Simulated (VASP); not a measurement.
Here is a VASP 6.6.1 calculation.

Contents of INCAR:

```
SYSTEM = Ba2SrIrO5
ALGO = Normal
EDIFF = 1E-6
ENCUT = 520
GGA = PE
ISIF = 2
ISMEAR = 0
LASPH = .True.
LCHARG = .True.
LELF = .True.
LREAL = .False.
LVHAR = .True.
LWAVE = .False.
NBANDS = 44
NELM = 80
PREC = Accurate
SIGMA = 0.1
```

The input KPOINTS:

```
k-points
0
Gamma
  3 3 3
  0 0 0
```

Contents of POSCAR:

```
Ba2SrIrO5
1.0
    5.9749094600      0.0000003700      0.0000002600
    2.9439990600      5.1992703900      0.0000003900
    2.9439990600      1.7162018400      4.9078573600
Ir O Ba Sr
1 5 2 1
Direct
    0.4949676739      0.5078711669      0.4988832180
    0.7215404574      0.7479446706      0.2589259279
    0.2488147798      0.7656885858      0.7034824738
    0.8021726233      0.1984026384      0.4998979257
    0.2490655557      0.2868490671      0.7389643906
    0.2403508610      0.7571415378      0.2910358915
    0.2694885269      0.2317219700      0.2509440983
    0.7710715668      0.7314246524      0.7475945703
    0.0011931352      0.0013395329     -0.0010375201
```

Potentials or basis: VASP PAW PBE potentials, release 64 (Ir, O, Ba_sv, Sr_sv).

The run is started by

```sh
$ cat potpaw_PBE.64/Ir/POTCAR potpaw_PBE.64/O/POTCAR potpaw_PBE.64/Ba_sv/POTCAR potpaw_PBE.64/Sr_sv/POTCAR > POTCAR
$ mpirun -np 1 vasp_std > vasp.out
```

(1) Predict the band gap on the k mesh.

(2) Predict the pressure.

Results:

(1) none (metal or under the smearing width).

(2) 7.0 GPa.

Caveat: the k mesh is coarse (spacing up to 0.43 Å⁻¹), so the values aren't converged; an odd number of electrons without spin polarisation forces a metal; a magnetic or distorted state may lie lower.

Cost: the PBE single point behind this (9 atoms in its input) took 2.1 min of wall time on one MPI rank of Intel Xeon Platinum 8375C (Ice Lake). The host was shared, so the time is rough.
